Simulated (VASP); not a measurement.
# VCl2O in VASP: single point with PBEsol+D3(BJ)+U

Aim: the single point of VCl2O with PBEsol+D3(BJ)+U.

All numbers are computed with VASP 6.6.1; they aren't measurements. Logs are shortened: lines on timing, memory, paths and dates and some standing lists are left out, and cuts for length are marked.

## 1. The cell of the first run

The cell holds a slab with vacuum, 8 atoms: a = 3.518 Å, b = 3.642 Å, c = 24.874 Å, α = 90.00°, β = 90.00°, γ = 90.00°.

## 2. Single point, PBEsol+D3(BJ)+U, collinear spin, ferromagnetic start

INCAR reads:

```
SYSTEM = VCl2O
PREC = Accurate ; ENCUT = 520
EDIFF = 1E-6 ; ISMEAR = -1
SIGMA = 0.02 ; LREAL = .FALSE.
LASPH = .TRUE. ; NELM = 150
ALGO = Normal ; ISIF = 2
LWAVE = .FALSE. ; LCHARG = .FALSE.
ISPIN = 2 ; MAGMOM = 0 0 0 0 2 2 0 0
LORBIT = 11 ; LMAXMIX = 4
LDAU = .TRUE. ; LDAUTYPE = 2
LDAUL = -1 2 -1 ; LDAUU = 0 3.25 0
LDAUJ = 0 0 0 ; LDAUPRINT = 1
GGA = PS ; IVDW = 12
NBANDS = 47
```

KPOINTS reads:

```
regular mesh
0
G
  6 6 1
  0 0 0
```

POSCAR reads:

```
VCl2O
1.0
    3.5178880000      0.0000000000      0.0000000000
    0.0000000000      3.6421600000      0.0000000000
    0.0000000000      0.0000000000     24.8739443237
Cl V O
4 2 2
Direct
    0.5000000000      0.5000000000      0.6984796660
    0.5000000000      0.5000000000      0.5646289470
    0.0000000000      0.0000000000      0.4353710530
    0.0000000000      0.0000000000      0.3015203340
    0.0000000000      0.5000000000      0.6315543070
    0.5000000000      0.0000000000      0.3684456930
    0.0000000000      0.0000000000      0.6315543070
    0.5000000000      0.5000000000      0.3684456930
```

Potentials or basis: VASP PAW PBE potentials, release 64 (Cl, V_sv, O).

Run with:

```bash
cat potpaw_PBE.64/Cl/POTCAR potpaw_PBE.64/V_sv/POTCAR potpaw_PBE.64/O/POTCAR > POTCAR
mpirun -np 1 vasp_std > vasp.out
```

OUTCAR:

```text
SYSTEM = VCl2O
   PREC = Accurate
   ENCUT = 520
   EDIFF = 1E-6
   ISMEAR = -1
   LREAL = .FALSE.
   LASPH = .TRUE.
   NELM = 150
   ISIF = 2
   ISPIN = 2
   LORBIT = 11
   GGA = PS
   IVDW = 12
 IVDW          = 12

 ion  position               nearest neighbor table
   1  0.500  0.500  0.698-   5 2.42   5 2.42
   2  0.500  0.500  0.565-   5 2.42   5 2.42
   3  0.000  0.000  0.435-   6 2.42   6 2.42
   4  0.000  0.000  0.302-   6 2.42   6 2.42
   5  0.000  0.500  0.632-   7 1.82   7 1.82   1 2.42   1 2.42   2 2.42   2 2.42
   6  0.500  0.000  0.368-   8 1.82   8 1.82   4 2.42   4 2.42   3 2.42   3 2.42
   7  0.000  0.000  0.632-   5 1.82   5 1.82
   8  0.500  0.500  0.368-   6 1.82   6 1.82

  LATTYP: Found a simple orthorhombic cell.
 ALAT       =     3.5178880000
 B/A-ratio  =     1.0353257409
 C/A-ratio  =     7.0707038779

  Lattice vectors:

 A1 = (   3.5178880000,   0.0000000000,   0.0000000000)
 A2 = (   0.0000000000,   3.6421600000,   0.0000000000)
 A3 = (   0.0000000000,   0.0000000000,  24.8739443237)

Analysis of symmetry for initial positions (statically):
=====================================================================
 Subroutine PRICEL returns:
 Original cell was already a primitive cell.

 Routine SETGRP: Setting up the symmetry group for a
 simple orthorhombic supercell.

 Subroutine GETGRP returns: Found  8 space group operations
 (whereof  4 operations were pure point group operations)
 out of a pool of  8 trial point group operations.

The static configuration has the point symmetry C_2v.
 The point group associated with its full space group is D_2h.

Analysis of symmetry for dynamics (positions and initial velocities):
=====================================================================
 Subroutine PRICEL returns:
 Original cell was already a primitive cell.

 Routine SETGRP: Setting up the symmetry group for a
 simple orthorhombic supercell.

 Subroutine GETGRP returns: Found  8 space group operations
 (whereof  4 operations were pure point group operations)
 out of a pool of  8 trial point group operations.

The dynamic configuration has the point symmetry C_2v.
 The point group associated with its full space group is D_2h.

Analysis of structural, dynamic, and magnetic symmetry:
=====================================================================
 Subroutine PRICEL returns:
 Original cell was already a primitive cell.

 Routine SETGRP: Setting up the symmetry group for a
 simple orthorhombic supercell.

 Subroutine GETGRP returns: Found  8 space group operations
 (whereof  4 operations were pure point group operations)
 out of a pool of  8 trial point group operations.

The overall configuration has the point symmetry C_2v.
 The point group associated with its full space group is D_2h.

 Subroutine INISYM returns: Found  8 space group operations
 (whereof  4 operations are pure point group operations),
 and found     1 'primitive' translations

----------------------------------------------------------------------------------------

                                     Primitive cell

  volume of cell :     318.7027

  direct lattice vectors                    reciprocal lattice vectors
     3.517888000  0.000000000  0.000000000     0.284261466  0.000000000  0.000000000
     0.000000000  3.642160000  0.000000000     0.000000000  0.274562348  0.000000000
     0.000000000  0.000000000 24.873944324     0.000000000  0.000000000  0.040202711

  length of vectors
     3.517888000  3.642160000 24.873944324     0.284261466  0.274562348  0.040202711

  position of ions in fractional coordinates (direct lattice)
     0.500000000  0.500000000  0.698479666
     0.500000000  0.500000000  0.564628947
     0.000000000  0.000000000  0.435371053
[... 150 lines left out ...]
  o =  0.3223  v =  0.0000  0.0000  0.0000  0.0000  0.0000  0.0000  0.0000 -0.4826  0.0000 -0.8758      0.0000  0.0000  0.0000  0.0000  0.0000  0.0000  0.0000  0.0000  0.0000  0.0000
  o =  0.3723  v =  0.0000  0.0000 -0.4883 -0.0000 -0.8727  0.0000  0.0000  0.0000  0.0000  0.0000      0.0000  0.0000  0.0000  0.0000  0.0000  0.0000  0.0000  0.0000  0.0000  0.0000
  o =  0.9096  v =  0.0000  0.0000 -0.8727  0.0000  0.4883  0.0000  0.0000  0.0000  0.0000  0.0000      0.0000  0.0000  0.0000  0.0000  0.0000  0.0000  0.0000  0.0000  0.0000  0.0000

atom =   6  type =  2  l = 2

 onsite density matrix

spin component  1

  0.2173  0.0000  0.0000  0.0000  0.0000
  0.0000  0.2128  0.0000  0.0000  0.0000
  0.0000  0.0000  0.7815  0.0000 -0.2290
  0.0000  0.0000  0.0000  0.2488  0.0000
  0.0000  0.0000 -0.2290  0.0000  0.5004

spin component  2

  0.1483  0.0000  0.0000  0.0000  0.0000
  0.0000  0.1460  0.0000  0.0000  0.0000
  0.0000  0.0000  0.1006  0.0000  0.1222
  0.0000  0.0000  0.0000  0.2063  0.0000
  0.0000  0.0000  0.1222  0.0000  0.2550

 occupancies and eigenvectors

  o =  0.0332  v =  0.0000  0.0000  0.0000  0.0000  0.0000  0.0000  0.0000 -0.8758  0.0000  0.4826      0.0000  0.0000  0.0000  0.0000  0.0000  0.0000  0.0000  0.0000  0.0000  0.0000
  o =  0.1460  v =  0.0000  0.0000  0.0000  0.0000  0.0000  0.0000  1.0000  0.0000  0.0000  0.0000      0.0000  0.0000  0.0000  0.0000  0.0000  0.0000  0.0000  0.0000  0.0000  0.0000
  o =  0.1483  v =  0.0000  0.0000  0.0000  0.0000  0.0000  1.0000  0.0000  0.0000  0.0000  0.0000      0.0000  0.0000  0.0000  0.0000  0.0000  0.0000  0.0000  0.0000  0.0000  0.0000
  o =  0.2063  v =  0.0000  0.0000  0.0000  0.0000  0.0000  0.0000  0.0000  0.0000 -1.0000  0.0000      0.0000  0.0000  0.0000  0.0000  0.0000  0.0000  0.0000  0.0000  0.0000  0.0000
  o =  0.2128  v =  0.0000  1.0000  0.0000  0.0000  0.0000  0.0000  0.0000  0.0000  0.0000  0.0000      0.0000  0.0000  0.0000  0.0000  0.0000  0.0000  0.0000  0.0000  0.0000  0.0000
  o =  0.2173  v =  1.0000  0.0000  0.0000  0.0000  0.0000  0.0000  0.0000  0.0000  0.0000  0.0000      0.0000  0.0000  0.0000  0.0000  0.0000  0.0000  0.0000  0.0000  0.0000  0.0000
  o =  0.2488  v =  0.0000  0.0000  0.0000  1.0000  0.0000  0.0000  0.0000  0.0000  0.0000  0.0000      0.0000  0.0000  0.0000  0.0000  0.0000  0.0000  0.0000  0.0000  0.0000  0.0000
  o =  0.3223  v =  0.0000  0.0000  0.0000  0.0000  0.0000  0.0000  0.0000 -0.4826  0.0000 -0.8758      0.0000  0.0000  0.0000  0.0000  0.0000  0.0000  0.0000  0.0000  0.0000  0.0000
  o =  0.3723  v =  0.0000  0.0000 -0.4883  0.0000 -0.8727  0.0000  0.0000  0.0000  0.0000  0.0000      0.0000  0.0000  0.0000  0.0000  0.0000  0.0000  0.0000  0.0000  0.0000  0.0000
  o =  0.9096  v =  0.0000  0.0000 -0.8727  0.0000  0.4883  0.0000  0.0000  0.0000  0.0000  0.0000      0.0000  0.0000  0.0000  0.0000  0.0000  0.0000  0.0000  0.0000  0.0000  0.0000

 number of electron      65.9999996 magnetization       2.0000331

 Free energy of the ion-electron system (eV)
  ---------------------------------------------------
  ext. energy  EPLUGINS =         0.00000000
  ---------------------------------------------------
  free energy    TOTEN  =       -45.23042565 eV

  energy without entropy =      -45.23042565  energy(sigma->0) =      -45.23042565

 E-fermi :  -2.7203     XC(G=0):  -4.9143

 val. band max:       -3.3554150432   @ k =   0.3333   0.1667   0.0000
 cond. band min:      -2.3030300143   @ k =   0.5000   0.0000   0.0000
 fundamental gap:      1.0523850289
 Fermi energy:        -2.7203160623

 spin component 1

 k-point     1 :       0.0000    0.0000    0.0000
  band No.  band energies     occupation
      1     -68.2381      1.00000
      2     -68.2381      1.00000
      3     -42.3156      1.00000
      4     -42.3156      1.00000
      5     -42.0428      1.00000
      6     -42.0428      1.00000
[... 757 lines left out ...]
     44       5.1084      0.00000
     45       6.3901      0.00000
 Fermi energy:        -2.7203160623

 spin component 2

 k-point     1 :       0.0000    0.0000    0.0000
  band No.  band energies     occupation
      1     -67.1138      1.00000
      2     -67.1138      1.00000
      3     -41.7272      1.00000
      4     -41.7272      1.00000
      5     -40.6578      1.00000
      6     -40.6578      1.00000
[... 757 lines left out ...]
     44       5.1379      0.00000
     45       6.4385      0.00000
 [bands above 45 left out]

------------------------ aborting loop because EDIFF is reached ----------------------------------------

 Edisp (eV)   -1.07332

 E8    (eV) :    -0.6545

  FORCE on cell =-STRESS in cart. coord.  units (eV):
  Direction    XX          YY          ZZ          XY          YZ          ZX
  --------------------------------------------------------------------------------------
  -------------------------------------------------------------------------------------
  Total      -4.00746    -5.32035    -2.93881     0.00000     0.00000     0.00000
  in kB     -20.14624   -26.74640   -14.77395     0.00000     0.00000     0.00000
  external pressure =      -20.56 kB  Pullay stress =        0.00 kB

 VOLUME and BASIS-vectors are now :
 -----------------------------------------------------------------------------
  energy-cutoff  :      520.00
  volume of cell :      318.70
      direct lattice vectors                 reciprocal lattice vectors
     3.517888000  0.000000000  0.000000000     0.284261466  0.000000000  0.000000000
     0.000000000  3.642160000  0.000000000     0.000000000  0.274562348  0.000000000
     0.000000000  0.000000000 24.873944324     0.000000000  0.000000000  0.040202711

 POSITION                                       TOTAL-FORCE (eV/Angst)
 -----------------------------------------------------------------------------------
      1.75894      1.82108     17.37394         0.000000      0.000000     -0.351941
      1.75894      1.82108     14.04455         0.000000      0.000000      0.295377
      0.00000      0.00000     10.82940         0.000000      0.000000     -0.295377
      0.00000      0.00000      7.50000         0.000000      0.000000      0.351941
      0.00000      1.82108     15.70925         0.000000      0.000000     -0.038112
      1.75894      0.00000      9.16470         0.000000      0.000000      0.038112
      0.00000      0.00000     15.70925         0.000000      0.000000     -0.008133
      1.75894      1.82108      9.16470         0.000000      0.000000      0.008133
 -----------------------------------------------------------------------------------
    total drift:                                0.000000      0.000000      0.000000

  FREE ENERGIE OF THE ION-ELECTRON SYSTEM (eV)
  ---------------------------------------------------
  free  energy   TOTEN  =       -46.3037488301 eV

  energy  without entropy=      -46.3037488301  energy(sigma->0) =      -46.30374883

 total charge

# of ion       s       p       d       tot
------------------------------------------
    1        1.593   3.487   0.000   5.080
    2        1.594   3.486   0.000   5.079
    3        1.594   3.486   0.000   5.079
    4        1.593   3.487   0.000   5.080
    5        2.262   6.291   2.787  11.341
    6        2.262   6.291   2.787  11.341
    7        1.579   3.424   0.000   5.003
    8        1.579   3.424   0.000   5.003
--------------------------------------------------
tot         14.055  33.376   5.575  53.006

 magnetization (x)

# of ion       s       p       d       tot
------------------------------------------
    1       -0.001  -0.029   0.000  -0.030
    2       -0.001  -0.029   0.000  -0.030
    3       -0.001  -0.029   0.000  -0.030
    4       -0.001  -0.029   0.000  -0.030
    5        0.013   0.011   1.101   1.125
    6        0.013   0.011   1.101   1.125
    7       -0.003  -0.116   0.000  -0.119
    8       -0.003  -0.116   0.000  -0.119
--------------------------------------------------
tot          0.018  -0.328   2.203   1.893
```

Run time: 12 min. Hardware: 1 thread of Intel Xeon Platinum 8488C (Sapphire Rapids), shared host; peak memory 0.7 GiB.

What came out:

```
Free energy                                           : -46.3037 eV
Largest force                                         : 0.352 eV/Å
Band gap on the k mesh                                : 1.05 eV (least direct gap 1.23 eV)
Net moment                                            : 2.00 μB per cell
Site moments                                          : Cl -0.03; V +1.12; O -0.12 μB
Valence electrons inside the program's atomic spheres : Cl 5.08; V 11.34; O 5.00
Dispersion energy per atom                            : -0.134 eV
```

Forces on the atoms (eV/Å):
```
Cl   0.000  0.000 -0.352
Cl   0.000  0.000  0.295
Cl   0.000  0.000 -0.295
Cl   0.000  0.000  0.352
V    0.000  0.000 -0.038
V    0.000  0.000  0.038
O    0.000  0.000 -0.008
O    0.000  0.000  0.008
```

Eigenvalues of the final occupation matrices:
```
    site  spin  trace               eigenvalues
site 5 d     1   1.96  0.21 0.22 0.25 0.37 0.91
site 5 d     2   0.86  0.03 0.15 0.15 0.21 0.32
site 6 d     1   1.96  0.21 0.22 0.25 0.37 0.91
site 6 d     2   0.86  0.03 0.15 0.15 0.21 0.32
```

Caveat: there is no dipole correction, which matters where the two faces differ; the PAW data sets were made with another functional, which shifts forces and pressure a little.
